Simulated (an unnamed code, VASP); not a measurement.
# GaP: VASP beside the unnamed code

Wanted: the spread between two codes on one cell, functional and k mesh. The structure shown comes from an earlier run, which isn't shown and may have moved the atoms alone.

Calculated with the unnamed code; plane waves, with VASP 6.6.1 beside it; LDA.

## Step 1: Set-up

The structure is cubic, space group F-43m (No. 216). The conventional cell has a = 5.388 Å, b = 5.388 Å, c = 5.388 Å, α = 90.00°, β = 90.00°, γ = 90.00°. Nearest to Ga lie 4 P at 2.33 Å. Nearest to P lie 4 Ga at 2.33 Å. Farther neighbours are not listed.

## Step 2: unnamed code: elastic constants, LDA

Unnamed-code runs on norm-conserving files, of PseudoDojo where its log says so.

Elastic constants are differences of stresses under small strains, so they test the stress and the mesh.

input.yaml

```yaml
crystal:
  lattice:
    - [-2.6937989807, 0.0, 2.6937989807]
    - [0.0, 2.6937989807, 2.6937989807]
    - [-2.6937989807, 2.6937989807, 0.0]
  atoms:
    - { symbol: Ga, position: [0.0, 0.0, 0.0] }
    - { symbol: P, position: [0.25, 0.25, 0.25] }
kpoints:
  mp_grid: { grid: [12, 12, 12] }
hamiltonian:
  xc: lda
  pseudopotentials: { kind: nc, accuracy: standard }
scf:
  occupations: { method: fixed }
output:
  forces: true
  stress: true
  eigenvalues: true
basis:
  ecutwfc: 1197.301
elastic:
  mode: relaxed_ion
```

The run is started by

```bash
dft run input.yaml --threads 4 --pin off --max-ram 16384MiB --backend cpu --events-out ev --progress --plain --runs-dir out
```

Output:

```text
Engine: dft, aarch64-unknown-linux-gnu
Pseudopotentials: kind: nc
Pseudopotential: Ga, nc, valence charge 13, recommended cutoff 1088.45545 eV (normal), Ga.nc.paw (PseudoDojo's, or run here from an input of PseudoDojo's; its table is named by hamiltonian.pseudopotentials.accuracy)
Pseudopotential: P, nc, valence charge 5, recommended cutoff 653.07327 eV (normal), P.nc.paw (PseudoDojo's, or run here from an input of PseudoDojo's; its table is named by hamiltonian.pseudopotentials.accuracy)
Functional definition: SPW92
  exchange = slater_x
  correlation = pw_c
Crystal: 2 atoms, lattice volume = 39.095 Å³
Basis set: ecut = 1197.301 eV, 3695 PW (Γ)
Bands: 13, of which v1, the nominal top of the filled ones, is band 9 counted from 1 (8 counted from 0)
Symmetry: 24 space group operations
Space group: F-43m (ITA 216), of the structure as read, at distance tolerance 3.4e-5 Å
k-points: 72 of 1728 (time reversal used)
Non-local potential: Ga, projectors of the file, l = 0: 2, l = 1: 2, l = 2: 2
Non-local potential: P, projectors of the file, l = 0: 2, l = 1: 2, l = 2: 2
Initial density: superposition of atomic densities (chi_scale 0.1, normalization cell, long waves kept (reshape's long-wave potential 0.00 eV rms))
Initial wavefunctions: pseudopotential atomic-orbital guess
Functional: x = slater, c = lda
SCF iter   1: F=—  HF=-2268.251789 eV  |F-HF|=—  |Δ(HF+E_count)|=         —  Δρ=3.97e-2  dr2=6.41e-1  ethr=3.10e-3  ⟨swp⟩=5.1  Hψ=4973  notcnv=0  defer=126
preconditioner: auto → none  [insulator: Δε(μ)=1.828 eV  Ē_g=15.522 eV  n_scr=14 (ndim 8)  ℏωp=25.2 eV  f_vac=0.000  ε∞_Penn≈3.6]
SCF iter   2: F=—  HF=-2268.072521 eV  |F-HF|=—  |Δ(HF+E_count)|=   1.79e-1  Δρ=1.72e-2  dr2=7.95e-2  ethr=3.10e-3  ⟨swp⟩=2.6  Hψ=1754  notcnv=0  defer=134
SCF iter   3: F=—  HF=-2268.055020 eV  |F-HF|=—  |Δ(HF+E_count)|=   1.75e-2  Δρ=4.77e-3  dr2=7.16e-3  ethr=4.42e-4  ⟨swp⟩=2.9  Hψ=1355  notcnv=0  defer=136
SCF iter   4: F=—  HF=-2268.053227 eV  |F-HF|=—  |Δ(HF+E_count)|=   1.79e-3  Δρ=8.02e-4  dr2=9.16e-5  ethr=3.98e-5  ⟨swp⟩=2.4  Hψ=1321  notcnv=0  defer=136
SCF iter   5: F=—  HF=-2268.053244 eV  |F-HF|=—  |Δ(HF+E_count)|=   1.61e-5  Δρ=1.25e-4  dr2=1.84e-6  ethr=5.09e-7  ⟨swp⟩=2.8  Hψ=1655  notcnv=0  defer=136
SCF iter   6: F=—  HF=-2268.053294 eV  |F-HF|=—  |Δ(HF+E_count)|=   5.05e-5  Δρ=5.07e-5  dr2=4.31e-7  ethr=1.02e-8  ⟨swp⟩=2.2  Hψ=1497  notcnv=0  defer=43
SCF iter   7: F=—  HF=-2268.053294 eV  |F-HF|=—  |Δ(HF+E_count)|=   1.98e-7  Δρ=3.31e-6  dr2=1.98e-9  ethr=2.39e-9  ⟨swp⟩=2.2  Hψ=1431  notcnv=0  defer=43
SCF iter   8: F=—  HF=-2268.053294 eV  |F-HF|=—  |Δ(HF+E_count)|=   2.11e-9  Δρ=7.35e-7  dr2=1.77e-10  ethr=1.10e-11  ⟨swp⟩=2.0  Hψ=1549  notcnv=0  defer=43
SCF iter   9: F=—  HF=-2268.053294 eV  |F-HF|=—  |Δ(HF+E_count)|=  7.23e-11  Δρ=3.54e-8  dr2=1.45e-13  ethr=9.83e-13 (applied; sched 1.00e-12)  ⟨swp⟩=2.1  Hψ=1582  notcnv=0  defer=43
SCF iter  10: F=-2268.053294 eV  HF=-2268.053294 eV  |F-HF|=1.36e-12  |Δ(HF+E_count)|=  9.09e-13  Δρ=3.79e-9  dr2=2.20e-15  ethr=1.00e-12  ⟨swp⟩=7.2  Hψ=5508  notcnv=0
SCF 1 converged in 10 iterations: F = -2268.053294 eV  dr2 = 2.20e-15
Crystal: 2 atoms, lattice volume = 38.939 Å³
Symmetry: 8 space group operations
k-points: 163 of 1728 (time reversal used)
Initial density: handed on by an earlier stage of this run
Initial wavefunctions: those handed on with the density
iter 1 solved again at ethr=2.24e-7 eV; its pass at ethr=3.10e-3 eV (dr2=4.04e-5 eV) is discarded
SCF iter   1: F=—  HF=-2268.052971 eV  |F-HF|=—  |Δ(HF+E_count)|=         —  Δρ=3.09e-4  dr2=3.98e-5  ethr=2.24e-7  ⟨swp⟩=2.6  Hψ=13889  notcnv=0  defer=255
preconditioner: auto → none  [insulator: Δε(μ)=1.350 eV  Ē_g=15.664 eV  n_scr=14 (ndim 8)  ℏωp=25.2 eV  f_vac=0.002  ε∞_Penn≈3.6]
SCF iter   2: F=—  HF=-2268.052960 eV  |F-HF|=—  |Δ(HF+E_count)|=   1.11e-5  Δρ=1.19e-4  dr2=4.45e-6  ethr=2.21e-7  ⟨swp⟩=2.2  Hψ=2642  notcnv=0  defer=107
SCF iter   3: F=—  HF=-2268.052965 eV  |F-HF|=—  |Δ(HF+E_count)|=   4.45e-6  Δρ=3.49e-5  dr2=3.45e-7  ethr=2.47e-8  ⟨swp⟩=2.1  Hψ=2766  notcnv=0  defer=3
SCF iter   4: F=—  HF=-2268.053012 eV  |F-HF|=—  |Δ(HF+E_count)|=   4.72e-5  Δρ=9.38e-6  dr2=1.22e-8  ethr=1.92e-9  ⟨swp⟩=2.7  Hψ=3462  notcnv=0
SCF iter   5: F=—  HF=-2268.053012 eV  |F-HF|=—  |Δ(HF+E_count)|=   1.50e-9  Δρ=2.20e-6  dr2=8.05e-10  ethr=6.75e-11  ⟨swp⟩=2.2  Hψ=3190  notcnv=0
SCF iter   6: F=—  HF=-2268.053012 eV  |F-HF|=—  |Δ(HF+E_count)|=  3.55e-10  Δρ=5.60e-7  dr2=4.25e-11  ethr=4.47e-12  ⟨swp⟩=2.1  Hψ=3227  notcnv=0
SCF iter   7: F=—  HF=-2268.053012 eV  |F-HF|=—  |Δ(HF+E_count)|=  1.41e-11  Δρ=1.72e-7  dr2=4.54e-12  ethr=2.36e-13 (applied; sched 1.00e-12)  ⟨swp⟩=2.3  Hψ=3442  notcnv=0
SCF iter   8: F=—  HF=-2268.053012 eV  |F-HF|=—  |Δ(HF+E_count)|=  2.27e-12  Δρ=3.62e-8  dr2=1.91e-13  ethr=2.52e-14 (applied; sched 1.00e-12)  ⟨swp⟩=2.0  Hψ=2955  notcnv=0
[...]
SCF iter   5: F=—  HF=-2268.053260 eV  |F-HF|=—  |Δ(HF+E_count)|=  1.00e-11  Δρ=2.41e-7  dr2=7.66e-12  ethr=6.06e-13 (applied; sched 1.00e-12)  ⟨swp⟩=2.1  Hψ=6119  notcnv=0  defer=542
SCF iter   6: F=—  HF=-2268.053260 eV  |F-HF|=—  |Δ(HF+E_count)|=  9.09e-13  Δρ=4.35e-8  dr2=2.46e-13  ethr=4.26e-14 (applied; sched 1.00e-12)  ⟨swp⟩=2.6  Hψ=6146  notcnv=0  defer=542
SCF iter   7: F=-2268.053260 eV  HF=-2268.053260 eV  |F-HF|=9.09e-13  |Δ(HF+E_count)|=  1.82e-12  Δρ=9.66e-9  dr2=3.08e-14  ethr=1.00e-12  ⟨swp⟩=5.0  Hψ=13148  notcnv=0
SCF 14 converged in 7 iterations: F = -2268.053260 eV  dr2 = 3.08e-14
relax step   2: F+E_penalty+E_count = -2268.05325965 eV  Δ(F+E_penalty+E_count) = -1.244e-5 eV  max|allowed force component| = 2.071e-9 eV/Å  Δτ_max = 0.0008 Å  (7 SCF iters, accepted)
[...]
relax step   1: F+E_penalty+E_count = -2268.05310631 eV  Δ(F+E_penalty+E_count) = +0.000e0 eV  max|allowed force component| = 3.234e-2 eV/Å  Δτ_max = 0.0000 Å  (9 SCF iters, accepted)
[...]
relax step   2: F+E_penalty+E_count = -2268.05315606 eV  Δ(F+E_penalty+E_count) = -4.975e-5 eV  max|allowed force component| = 9.606e-7 eV/Å  Δτ_max = 0.0015 Å  (8 SCF iters, accepted)
iter 1 solved again at ethr=1.00e-12 eV; its pass at ethr=3.10e-3 eV (dr2=1.38e-12 eV) is discarded
SCF iter   1: F=—  HF=-2268.053156 eV  |F-HF|=—  |Δ(HF+E_count)|=         —  Δρ=3.48e-9  dr2=1.88e-15  ethr=1.00e-12  ⟨swp⟩=2.1  Hψ=20037  notcnv=0
SCF iter   2: F=-2268.053156 eV  HF=-2268.053156 eV  |F-HF|=0.00e0  |Δ(HF+E_count)|=  9.09e-13  Δρ=2.13e-9  dr2=8.62e-16  ethr=1.00e-12  ⟨swp⟩=5.4  Hψ=13498  notcnv=0
SCF 18 converged in 2 iterations: F = -2268.053156 eV  dr2 = 8.62e-16
SCF converged after 10 iterations
Free energy (F): -2268.053294 eV
Harris-Foulkes:  -2268.053294 eV  (|F-HF|=1.36e-12)
Internal energy: -2268.053294 eV  (E = F + TS)
E sigma→0 (E₀):  -2268.053294 eV
Fermi energy:    7.822501 eV
--- Per-component energies (eV) ---
  E_band       = -48.373574
  E_kinetic    = 1770.968431
  E_local      = -1791.699272  (includes V_loc(G=0)·N_el)
  E_nonlocal   = -1005.140512
  E_hartree    = 702.191427
  E_xc         = -616.402848
  E_vxc        = -426.885074  (∫ρ·V_xc dr)
  E_ewald      = -1327.970520
  E_smearing   = -0.000000  (= −TS)
  E_closure    = -0.000000  (closes the sum)
  Σ components = -2268.053294   (vs F -2268.053294, Δ=0.00e0)
--- Forces (eV/Å), atoms counted from 1 ---
  atom   1  Ga    -0.00000000    -0.00000000     0.00000000
  atom   2  P      0.00000000     0.00000000    -0.00000000
  max |Σ_I F_I| component: 3.70e-17 eV/Å
--- Stress (GPa, compression-positive) ---
        0.003793       0.000000       0.000000
        0.000000       0.003793       0.000000
        0.000000      -0.000000       0.003793
  P = ⅓ Tr σ = 0.0038 GPa (0.038 kbar)
--- Band table (eV; the first three rows and the last of 72) ---
  k-point 0: bands = [... 5 lower, -4.9627, 7.8225, 7.8225, 7.8225, 9.7158, 11.6112, 11.6112, 11.6112]
  k-point 1: bands = [... 5 lower, -4.8679, 6.8934, 7.7037, 7.7037, 10.1931, 11.7904, 11.7904, 11.8314]
  k-point 2: bands = [... 5 lower, -4.5900, 5.3546, 7.4259, 7.4259, 10.2236, 12.1863, 12.1863, 12.8385]
  k-point 71: bands = [... 5 lower, -1.6921, 1.0276, 4.0405, 4.1837, 12.4328, 12.7402, 13.8302, 13.8969]
--- Elastic constants: 2 strain directions × 4 members + reference (group order 24) ---
  dense FFT box of the reference and of every strained cell: 45×45×45
  strains applied: 11, 23; error gains: componentwise 1.00 (the most a stress slope's error grows in a printed constant), spectral 1.73 (1 for all six strains in a standard setting)
  C = ∂σ_k/∂η_j (tension-positive GPa; Voigt order 11 22 33 23 13 12):
       142.435     63.722     63.722      0.000      0.000      0.000
        63.722    142.435     63.722      0.000      0.000      0.000
        63.722     63.722    142.435      0.000      0.000     -0.000
        -0.000     -0.000     -0.000     70.832     -0.000      0.000
        -0.000     -0.000     -0.000      0.000     70.832      0.000
        -0.000      0.000     -0.000      0.000      0.000     70.832
  reference stress σ⁰ (GPa):     -0.004     -0.004     -0.004      0.000     -0.000     -0.000
  C* (energy form; C + prestress term) asymmetry max|C*_kj − C*_jk| = 1.421e-14 GPa — a small one proves nothing (zero by symmetry where the batch's group is 432, −43m or m−3m); a large one is finite-difference/SCF noise where every solve meets its electron count
  moduli (Voigt/Reuss/Hill, GPa): K = 89.96/89.96/89.96   G = 58.24/53.66/55.95   E = 139.03   ν = 0.242
  mechanically stable: yes (min eigenvalue of sym C = 70.83 GPa)
  strain η (Voigt 11):  stress-route row diagonal C_11 = 142.44 GPa, energy-path curvature d²(F+E_count+ΔE)/dδ²/Ω₀ = 142.43 GPa
    cells at ±δ against ±2δ: C31 63.72 and 63.73 GPa, apart by 0.00 % of the column's largest entry
         δ    σ_11 (GPa)             F (eV)   n_scf  n_hpsi   n_pw
    -4.000e-3      -0.5760       -2268.0530117       9   44324   3695   relax 0 steps, max|allowed force component| 2.43e-17 eV/Å
    -2.000e-3      -0.2893       -2268.0532228       2   26531   3695   relax 0 steps, max|allowed force component| 1.39e-17 eV/Å
     2.000e-3       0.2805       -2268.0532268       2   26637   3711   relax 0 steps, max|allowed force component| 1.39e-17 eV/Å
     4.000e-3       0.5634       -2268.0530211       5   31146   3715   relax 0 steps, max|allowed force component| 3.47e-18 eV/Å
  strain η (Voigt 23):  stress-route row diagonal C_44 = 70.83 GPa, energy-path curvature d²(F+E_count+ΔE)/dδ²/Ω₀ = 70.83 GPa
    cells at ±δ against ±2δ: C44 70.83 and 70.83 GPa, apart by 0.00 % of the column's largest entry
         δ    σ_23 (GPa)             F (eV)   n_scf  n_hpsi   n_pw
    -4.000e-3      -0.2833       -2268.0531561       2   36185   3700   relax 3 steps, max|allowed force component| 3.28e-7 eV/Å
    -2.000e-3      -0.1417       -2268.0532596       2   36142   3701   relax 2 steps, max|allowed force component| 2.67e-7 eV/Å
     2.000e-3       0.1417       -2268.0532596       2   36175   3701   relax 2 steps, max|allowed force component| 2.07e-9 eV/Å
     4.000e-3       0.2833       -2268.0531561       2   36091   3700   relax 2 steps, max|allowed force component| 9.61e-7 eV/Å
```

Run time: 2.5 min. Hardware: 4 threads of Arm Neoverse V1, shared host; peak memory 0.92 GiB.

Reading the cycles: dr2 is the Hartree energy of the density residual (eV), the measure of convergence; HF is the Harris–Foulkes estimate of the energy, which meets the free energy F at convergence.

(Part 1 of 2 ends here.)

[Lines on the potential files, build, host, timing and source positions are cut from VASP's logs without a mark.]

[Logs are printed without paths, hosts, clocks, repeated set-up lines and the standing remarks that a program may print on its own settings, such as how far it seeks lower states.]

[Hosts, paths, dates, database ids (printed as entryN), source tags and the programs' standing remarks are cut or masked in the printed files.]

[VASP runs that did not converge can be left out without a line of their own.]
